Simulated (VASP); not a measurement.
# La8In8HO24 (a cell with a defect) in VASP: a series of runs

La8In8HO24 (a cell with a defect) is run at these levels: LDA; tasks: single point.

Program: VASP 6.6.1. These are calculated values, not measurements. Logs are shortened: lines on timing, memory, paths and dates and some standing lists are left out, and cuts for length are marked.

### 1 The cell of the first run

The cell holds a defect, 41 atoms: a = 9.898 Å, b = 8.166 Å, c = 10.039 Å, α = 64.92°, β = 48.36°, γ = 66.72°.

### 2 Single point, LDA

INCAR reads:

```
PREC     = Accurate       # precision mode
ENCUT    = 520            # plane-wave cutoff, eV
EDIFF    = 1E-7           # SCF threshold, eV
ISMEAR   = 0              # smearing method
SIGMA    = 0.01           # smearing width, eV
LREAL    = Auto         
LASPH    = T              # aspherical terms in the spheres
NELM     = 60             # most SCF steps
ALGO     = Normal         # electronic algorithm
ISIF     = 2              # what is computed and relaxed
LWAVE    = F              # write WAVECAR
LCHARG   = T              # write CHGCAR
LELF     = T              # ELF
LVHAR    = T            
NBANDS   = 194            # bands
NELECT   = 336.0
```

KPOINTS reads:

```
Automatic mesh
0
Gamma
  1 1 1
  0.25 0.25 0.25
```

POSCAR reads:

```
La8In8HO24
1.0
    0.0000000000      8.1255218500      5.6516187200
    5.8948238100      0.0000000000      5.6516187200
    5.8948238100      8.1255218500      0.0000000000
La In O H
8 8 24 1
Direct
    0.1675327003      0.8600463505      0.0852558637
    0.6708062720      0.3472096779      0.5860702940
    0.3609886766      0.1672440560      0.3864659623
    0.8604346344      0.6295903331      0.8779407291
    0.1478585980      0.3329606388      0.1021716200
    0.6459329438      0.8399351616      0.6010363201
    0.3507991367      0.6421434658      0.3995962364
    0.8359199446      0.1691938611      0.9039364315
    0.2567726888      0.2478554790      0.7447288947
    0.7473266457      0.7408583181      0.2572101891
    0.2559549810      0.7464696836      0.7410305849
    0.7528283261      0.2419197768      0.2531886597
    0.0102209014     -0.0036691501      0.4966754034
    0.4921782625      0.5024712845     -0.0043522406
    0.0070371927      0.5032307753      0.4865619969
    0.5110390558     -0.0043332531     -0.0071720950
    0.4153933515      0.2028491685      0.8359676303
    0.9129876337      0.7128561211      0.3336409752
    0.2237567790      0.9066439639      0.5294853035
    0.6903827336      0.4012949442      0.0581208225
    0.2813941673      0.5958391079      0.9593181446
    0.8008318243      0.0844234004      0.4555742488
    0.0902457731      0.3046828501      0.6575258915
    0.6146308368      0.7820559163      0.1391064755
    0.0280082955      0.1696964782      0.0266713926
    0.5333264136      0.6565316311      0.5356851724
    0.1685663605      0.5280466268      0.7669712136
    0.6677528942      0.0228469487      0.2706130521
    0.0291134158      0.2799399875      0.4120177590
    0.5290714146      0.7791824444      0.9093112783
    0.2867668715      0.5236674884      0.2720920035
    0.7942189545      0.0165960043      0.7778085701
    0.4748053928      0.3276086101      0.4644050531
    0.9604379326      0.8298933868      0.9618907853
    0.3290512795      0.9658433980      0.7335624405
    0.8355594863      0.4623247772      0.2351534058
    0.4825036813      0.2182624525      0.0756182564
    0.9919483306      0.7170400988      0.5690224273
    0.2286499758      0.9757424890      0.2147353312
    0.7272326198      0.4749231407      0.7216013404
    0.8614063541      0.8611178433     -0.0521286091
```

Potentials or basis: VASP PAW LDA potentials, release 64 (La, In_d, O, H).

On the command line:

```
$ cat potpaw_LDA.64/La/POTCAR potpaw_LDA.64/In_d/POTCAR potpaw_LDA.64/O/POTCAR potpaw_LDA.64/H/POTCAR > POTCAR
$ mpirun -np 1 vasp_std > vasp.out
```

OUTCAR:

```text
PREC = Accurate
   ENCUT = 520
   EDIFF = 1E-7
   ISMEAR = 0
   LREAL = Auto
   LASPH = T
   NELM = 60
   ISIF = 2
   NELECT = 336.0

 ion  position               nearest neighbor table
   1  0.168  0.860  0.085-  39 2.34  18 2.35  25 2.39  21 2.45  35 2.60  30 2.66  14 3.26   9 3.39
                            16 3.40  11 3.41  15 3.53  10 3.67  12 3.82  13 3.83
   2  0.671  0.347  0.586-  17 2.34  26 2.37  40 2.43  22 2.44  36 2.59  29 2.64  12 3.29  13 3.30
                            10 3.38  15 3.40  16 3.53   9 3.58  14 3.82
   3  0.361  0.167  0.386-  19 2.35  28 2.37  37 2.38  23 2.52  33 2.61  31 2.63  15 3.30   9 3.31
                            12 3.39  14 3.39  13 3.56  11 3.62
   4  0.860  0.630  0.878-  20 2.27  41 2.28  38 2.31  27 2.35  24 2.50  34 2.81  32 2.82  16 3.42
                            14 3.46  13 3.47  12 3.55  11 3.58  10 3.61  15 3.64   9 3.71
   5  0.148  0.333  0.102-  21 2.35  36 2.36  29 2.38  17 2.46  39 2.64  25 2.66   9 3.30  16 3.35
                            12 3.41  13 3.41  14 3.51  11 3.61  15 3.83
   6  0.646  0.840  0.601-  22 2.33  30 2.36  35 2.39  18 2.46  26 2.65  40 2.71  10 3.27  15 3.33
                            14 3.41  11 3.42  12 3.49  13 3.64   9 3.82  16 3.85
   7  0.351  0.642  0.400-  31 2.36  33 2.38  24 2.39  19 2.45  38 2.65  27 2.70  11 3.30  13 3.32
                             9 3.44  15 3.45  10 3.49  16 3.54  12 3.83  14 3.85
   8  0.836  0.169  0.904-  23 2.30  20 2.33  32 2.40  34 2.53  37 2.61  40 2.71  28 2.73  14 3.24
                            12 3.30  16 3.44  15 3.52   9 3.57  10 3.65
   9  0.257  0.248  0.745-  33 2.12  17 2.15  35 2.15  25 2.15  27 2.15  23 2.16   5 3.30   3 3.31
                             1 3.39   7 3.44   8 3.57   2 3.58   4 3.71   6 3.82
  10  0.747  0.741  0.257-  26 2.10  18 2.13  36 2.14  24 2.15  28 2.15  34 2.20  41 2.35   6 3.27
                             2 3.38   7 3.49   4 3.61   8 3.65   1 3.67  15 3.98  11 3.98
  11  0.256  0.746  0.741-  26 2.12  27 2.13  19 2.13  35 2.14  21 2.14  34 2.24   7 3.30   1 3.41
                             6 3.42   4 3.58   5 3.61   3 3.62  13 3.98  10 3.98  14 3.99
  12  0.753  0.242  0.253-  33 2.13  25 2.14  22 2.14  36 2.15  28 2.16  20 2.17   2 3.29   8 3.30
                             3 3.39   5 3.41   6 3.49   4 3.55   1 3.82   7 3.83
  13  0.010  0.996  0.497-  38 2.12  29 2.14  19 2.15  32 2.16  22 2.17  39 2.17   2 3.30   7 3.32
                             5 3.41   4 3.47   3 3.56   6 3.64   1 3.83  11 3.98
  14  0.492  0.502  0.996-  31 2.12  37 2.13  30 2.14  21 2.14  40 2.15  20 2.20   8 3.24   1 3.26
                             3 3.39   6 3.41   4 3.46   5 3.51   2 3.82   7 3.85  15 3.99  11 3.99
  15  0.007  0.503  0.487-  31 2.11  29 2.13  18 2.14  38 2.15  40 2.16  23 2.17   3 3.30   6 3.33
                             2 3.40   7 3.45   8 3.52   1 3.53   4 3.64   5 3.83  10 3.98  14 3.99
  16  0.511  0.996  0.993-  32 2.14  39 2.14  37 2.15  24 2.16  30 2.16  17 2.17   5 3.35   1 3.40
                             4 3.42   8 3.44   2 3.53   7 3.54   6 3.85
  17  0.415  0.203  0.836-   9 2.15  16 2.17   2 2.34   5 2.46
  18  0.913  0.713  0.334-  10 2.13  15 2.14   1 2.35   6 2.46
  19  0.224  0.907  0.529-  11 2.13  13 2.15   3 2.35   7 2.45
  20  0.690  0.401  0.058-  12 2.17  14 2.20   4 2.27   8 2.33
  21  0.281  0.596  0.959-  11 2.14  14 2.14   5 2.35   1 2.45
  22  0.801  0.084  0.456-  12 2.14  13 2.17   6 2.33   2 2.44
[... 9 lines left out ...]
  32  0.794  0.017  0.778-  16 2.14  13 2.16   8 2.40   4 2.82
  33  0.475  0.328  0.464-   9 2.12  12 2.13   7 2.38   3 2.61
  34  0.960  0.830  0.962-  41 1.00  10 2.20  11 2.24   8 2.53   4 2.81
[... 227 lines left out ...]
   GGA     = CA    functional components
   LHFCALC =     F    Hartree Fock is set to
   AEXX    =    0.0000 exact exchange contribution
   IVDW    =     0    specifies the selected vdW correction
   LEPSILON=     F    determine dielectric tensor
   LRPA    =     F    only Hartree local field effects (RPA)
 non-spin polarized calculation
 Gauss-broadening in eV      SIGMA  =   0.01
  energy-cutoff  :      520.00
  volume of cell :      541.41
 maximum number of plane-waves:     14576
 NGX is ok and might be reduce to    80
   NGX = 37   NGY = 31   NGZ = 37

 number of electron     335.9999997 magnetization

 Free energy of the ion-electron system (eV)
  ---------------------------------------------------
  ext. energy  EPLUGINS =         0.00000000
  ---------------------------------------------------
  free energy    TOTEN  =      -323.36016128 eV

  energy without entropy =     -323.36016128  energy(sigma->0) =     -323.36016128

 E-fermi :   6.4023     XC(G=0): -11.6914

 val. band max:        6.3418813709   @ k =   0.2500   0.2500   0.2500
 cond. band min:       9.7976700391   @ k =   0.2500   0.2500   0.2500
 fundamental gap:      3.4557886682
 Fermi energy:         6.4023360721

 k-point     1 :       0.2500    0.2500    0.2500
  band No.  band energies     occupation
      1     -23.1946      2.00000
      2     -23.1322      2.00000
      3     -23.0661      2.00000
      4     -23.0487      2.00000
      5     -23.0139      2.00000
      6     -22.9982      2.00000
[... 721 lines left out ...]
    179      11.4213      0.00000
    180      11.4384      0.00000
 [bands above 180 left out]

------------------------ aborting loop because EDIFF is reached ----------------------------------------

  FORCE on cell =-STRESS in cart. coord.  units (eV):
  Direction    XX          YY          ZZ          XY          YZ          ZX
  --------------------------------------------------------------------------------------
  -------------------------------------------------------------------------------------
  Total       -6.3912111     -9.4759922     -4.1399212      0.8914378     -0.6499397      2.6279507
  in kB      -18.9133648    -28.0420871    -12.2511741      2.6380114     -1.9233516      7.7768345
  external PRESSURE =     -19.7355420 kB  Pullay stress =       0.0000000 kB

 VOLUME and BASIS-vectors are now :
 -----------------------------------------------------------------------------
  energy-cutoff  :      520.00
  volume of cell :      541.41
      direct lattice vectors                 reciprocal lattice vectors
     0.000000000  8.125521850  5.651618720    -0.084820177  0.061534509  0.088470229
     5.894823810  0.000000000  5.651618720     0.084820177 -0.061534509  0.088470229
     5.894823810  8.125521850  0.000000000     0.084820177  0.061534509 -0.088470229

 POSITION                                       TOTAL-FORCE (eV/Angst)
 -----------------------------------------------------------------------------------
      5.57239      2.05404      5.80748         0.005756      0.000112      0.012349
      5.50152     10.21278      5.75344         0.034909      0.007057      0.013481
      3.26402      6.07346      2.98537         0.011116      0.002182     -0.025289
      8.88663     14.12521      8.42105         0.014552     -0.006143     -0.064228
      2.56503      2.03163      2.71741        -0.004414      0.009622      0.024893
      8.49427     10.13228      8.39756        -0.017699      0.006077      0.019327
[... 33 lines left out ...]
      7.05330     11.77253      6.79413        -0.021389     -0.009128     -0.059842
     10.66367     14.70133      9.73505        -0.127361     -0.171763      0.251486
 -----------------------------------------------------------------------------------
    total drift:                               -0.005896      0.007464     -0.015972

  FREE ENERGIE OF THE ION-ELECTRON SYSTEM (eV)
  ---------------------------------------------------
  free  energy   TOTEN  =      -323.3601612800 eV

  energy  without entropy=     -323.3601612800  energy(sigma->0) =     -323.36016128
```

It took 33 min on 1 thread of Intel Xeon Platinum 8488C (Sapphire Rapids), shared host; peak memory 0.77 GiB.

Results:

```
Free energy   : -323.3602 eV
Largest force : 0.330 eV/Å
```

Forces on the atoms (eV/Å):
```
La   0.006  0.000  0.012
La   0.035  0.007  0.013
La   0.011  0.002 -0.025
La   0.015 -0.006 -0.064
La  -0.004  0.010  0.025
La  -0.018  0.006  0.019
La  -0.011 -0.017 -0.042
La   0.048 -0.027  0.032
In  -0.002  0.020 -0.004
In  -0.015 -0.065  0.013
In   0.004 -0.003  0.014
In   0.009  0.000 -0.017
In   0.004  0.014 -0.006
In   0.013 -0.008 -0.004
In   0.010 -0.013 -0.022
In   0.004  0.023 -0.028
O   -0.013  0.013 -0.001
O   -0.020 -0.034 -0.022
O   -0.005 -0.003  0.058
O    0.032 -0.014  0.031
O    0.014 -0.004 -0.062
O    0.028  0.004 -0.046
O    0.002 -0.005  0.017
O    0.002 -0.012 -0.096
O   -0.023  0.030 -0.032
O   -0.026  0.076 -0.004
O    0.030  0.009  0.014
O    0.008  0.008  0.051
O    0.016  0.016 -0.017
O    0.006  0.012  0.013
O    0.006  0.034  0.037
O   -0.028  0.165 -0.013
O    0.024 -0.060  0.017
O   -0.001  0.187  0.120
O    0.002 -0.030 -0.021
O   -0.031 -0.032 -0.023
O   -0.004 -0.013 -0.025
O    0.013 -0.036 -0.047
O    0.009 -0.073 -0.057
O   -0.021 -0.009 -0.060
H   -0.127 -0.172  0.251
```

Caveat: the cell carries a net charge on a neutralising background, which shifts energy and pressure; the cell is charged against a uniform background, so pressure and absolute levels hang on convention; spin-orbit coupling is left out, which moves the levels of the heavy elements.

### 3 Single point, LDA

INCAR reads:

```
PREC = Accurate
ENCUT = 520
EDIFF = 1E-6
ISMEAR = 0
SIGMA = 0.01
LREAL = Auto
LASPH = T
NELM = 80
ALGO = Normal
ISIF = 2
LWAVE = F
LCHARG = F
NELECT = 336.0
NBANDS = 194
```

KPOINTS is that of step 2.

POSCAR reads:

```
La8In8HO24
1.0
    0.0000000000      8.1255218500      5.6516187200
    5.8948238100      0.0000000000      5.6516187200
    5.8948238100      8.1255218500      0.0000000000
La In O H
8 8 24 1
Direct
    0.1686815822      0.8585718982      0.0828095882
    0.6685343682      0.3530225142      0.5829192846
    0.3601831620      0.1639013785      0.3900992337
    0.8573398456      0.6317023947      0.8895644471
    0.1498981715      0.3309468987      0.1031407149
    0.6504748716      0.8361243518      0.5999014350
    0.3424036578      0.6377197854      0.4067477336
    0.8320723738      0.1740717561      0.9114331217
    0.2586321496      0.2457081361      0.7459454210
    0.7504468769      0.7472916330      0.2444786367
    0.2631287436      0.7442493691      0.7373653969
    0.7532765019      0.2422811036      0.2546798056
    0.0084831987     -0.0063117854      0.4987383775
    0.4914725235      0.5019548958     -0.0022558217
    0.0037166890      0.5010256054      0.4897066350
    0.5115231282     -0.0079769512     -0.0033689350
    0.4191252991      0.2008349589      0.8373226175
    0.9138172153      0.7104804337      0.3287989744
    0.2233596206      0.9051321117      0.5295090705
    0.6844389366      0.4051603986      0.0639771175
    0.2854445743      0.5931511425      0.9569082477
    0.7983330280      0.0855141045      0.4589308362
    0.0923698160      0.3023068440      0.6571152155
    0.5991885423      0.7750205798      0.1530212373
    0.0268685245      0.1685238144      0.0256706241
    0.5396561909      0.6604355591      0.5285516313
    0.1716291178      0.5259611118      0.7663121174
    0.6723731194      0.0262375257      0.2625532940
    0.0205831396      0.2786907647      0.4172757531
    0.5267968924      0.7796866773      0.9103629868
    0.2825633029      0.5199814590      0.2744758736
    0.8068030357     -0.0066078661      0.7888392183
    0.4773048716      0.3267228282      0.4664510054
    0.9715815484      0.8350969460      0.9437616489
    0.3363853437      0.9663522196      0.7272237585
    0.8412044358      0.4671766434      0.2227123390
    0.4818158303      0.2154026473      0.0787630573
    0.9808182701      0.7153646245      0.5771503421
    0.2243237717      0.9763219788      0.2154753041
    0.7248684692      0.4690064778      0.7245503149
    0.9215645358      0.8911221488     -0.1328044884
```

Potentials or basis: VASP PAW LDA potentials, release 64 (La, In_d, O, H).

On the command line:

```
$ cat potpaw_LDA.64/La/POTCAR potpaw_LDA.64/In_d/POTCAR potpaw_LDA.64/O/POTCAR potpaw_LDA.64/H/POTCAR > POTCAR
$ mpirun -np 1 vasp_std > vasp.out
```

It took 31 min on 1 thread of Intel Xeon Platinum 8488C (Sapphire Rapids), shared host; peak memory 0.77 GiB.

The run converged. Its results:

| Property | Result |
| --- | --- |
| Free energy | -323.6746 eV |
| Largest force | 0.148 eV/Å |

Forces on the atoms (eV/Å):
```
La   0.012  0.006  0.018
La   0.014 -0.009  0.016
La   0.015  0.000 -0.025
La  -0.020 -0.012 -0.040
La   0.005 -0.008  0.028
La  -0.011 -0.006  0.020
La  -0.018 -0.012 -0.029
La  -0.020 -0.025 -0.007
In  -0.012  0.005  0.008
In  -0.012 -0.004  0.025
In   0.013  0.004 -0.016
In  -0.004  0.002 -0.014
In  -0.007  0.004  0.017
In   0.012  0.001  0.000
In  -0.004  0.004 -0.002
In  -0.005 -0.004  0.005
O   -0.011  0.000 -0.005
O   -0.005  0.004 -0.003
O   -0.006 -0.004  0.056
O   -0.013  0.014  0.047
O    0.010  0.007 -0.061
O    0.015 -0.011 -0.046
O   -0.001 -0.003 -0.005
O    0.012 -0.006  0.024
O   -0.019  0.044 -0.027
O   -0.011  0.069 -0.007
O    0.012  0.016  0.028
O    0.014  0.032  0.036
O    0.006  0.024  0.016
O    0.000  0.030  0.019
O    0.008  0.057  0.056
O    0.015  0.046  0.034
O    0.022 -0.072  0.022
O    0.043  0.100 -0.020
O    0.001 -0.020 -0.031
O   -0.016 -0.023 -0.023
O   -0.010 -0.016 -0.013
O   -0.004 -0.020 -0.018
O    0.002 -0.044 -0.042
O   -0.005 -0.021 -0.049
H   -0.018 -0.147  0.010
```

Levels at points of the mesh, in eV from the Fermi level:
| k point | band 166 | band 167 | band 168 | band 169 | band 170 | band 171 |
| --- | --- | --- | --- | --- | --- | --- |
| (0.25, 0.25, 0.25) | -0.17 | -0.15 | -0.07 | 3.37 | 4.85 | 4.89 |

Caveat: the cell carries a net charge on a neutralising background, which shifts energy and pressure; the cell is charged against a uniform background, so pressure and absolute levels hang on convention; spin-orbit coupling is left out, which moves the levels of the heavy elements.
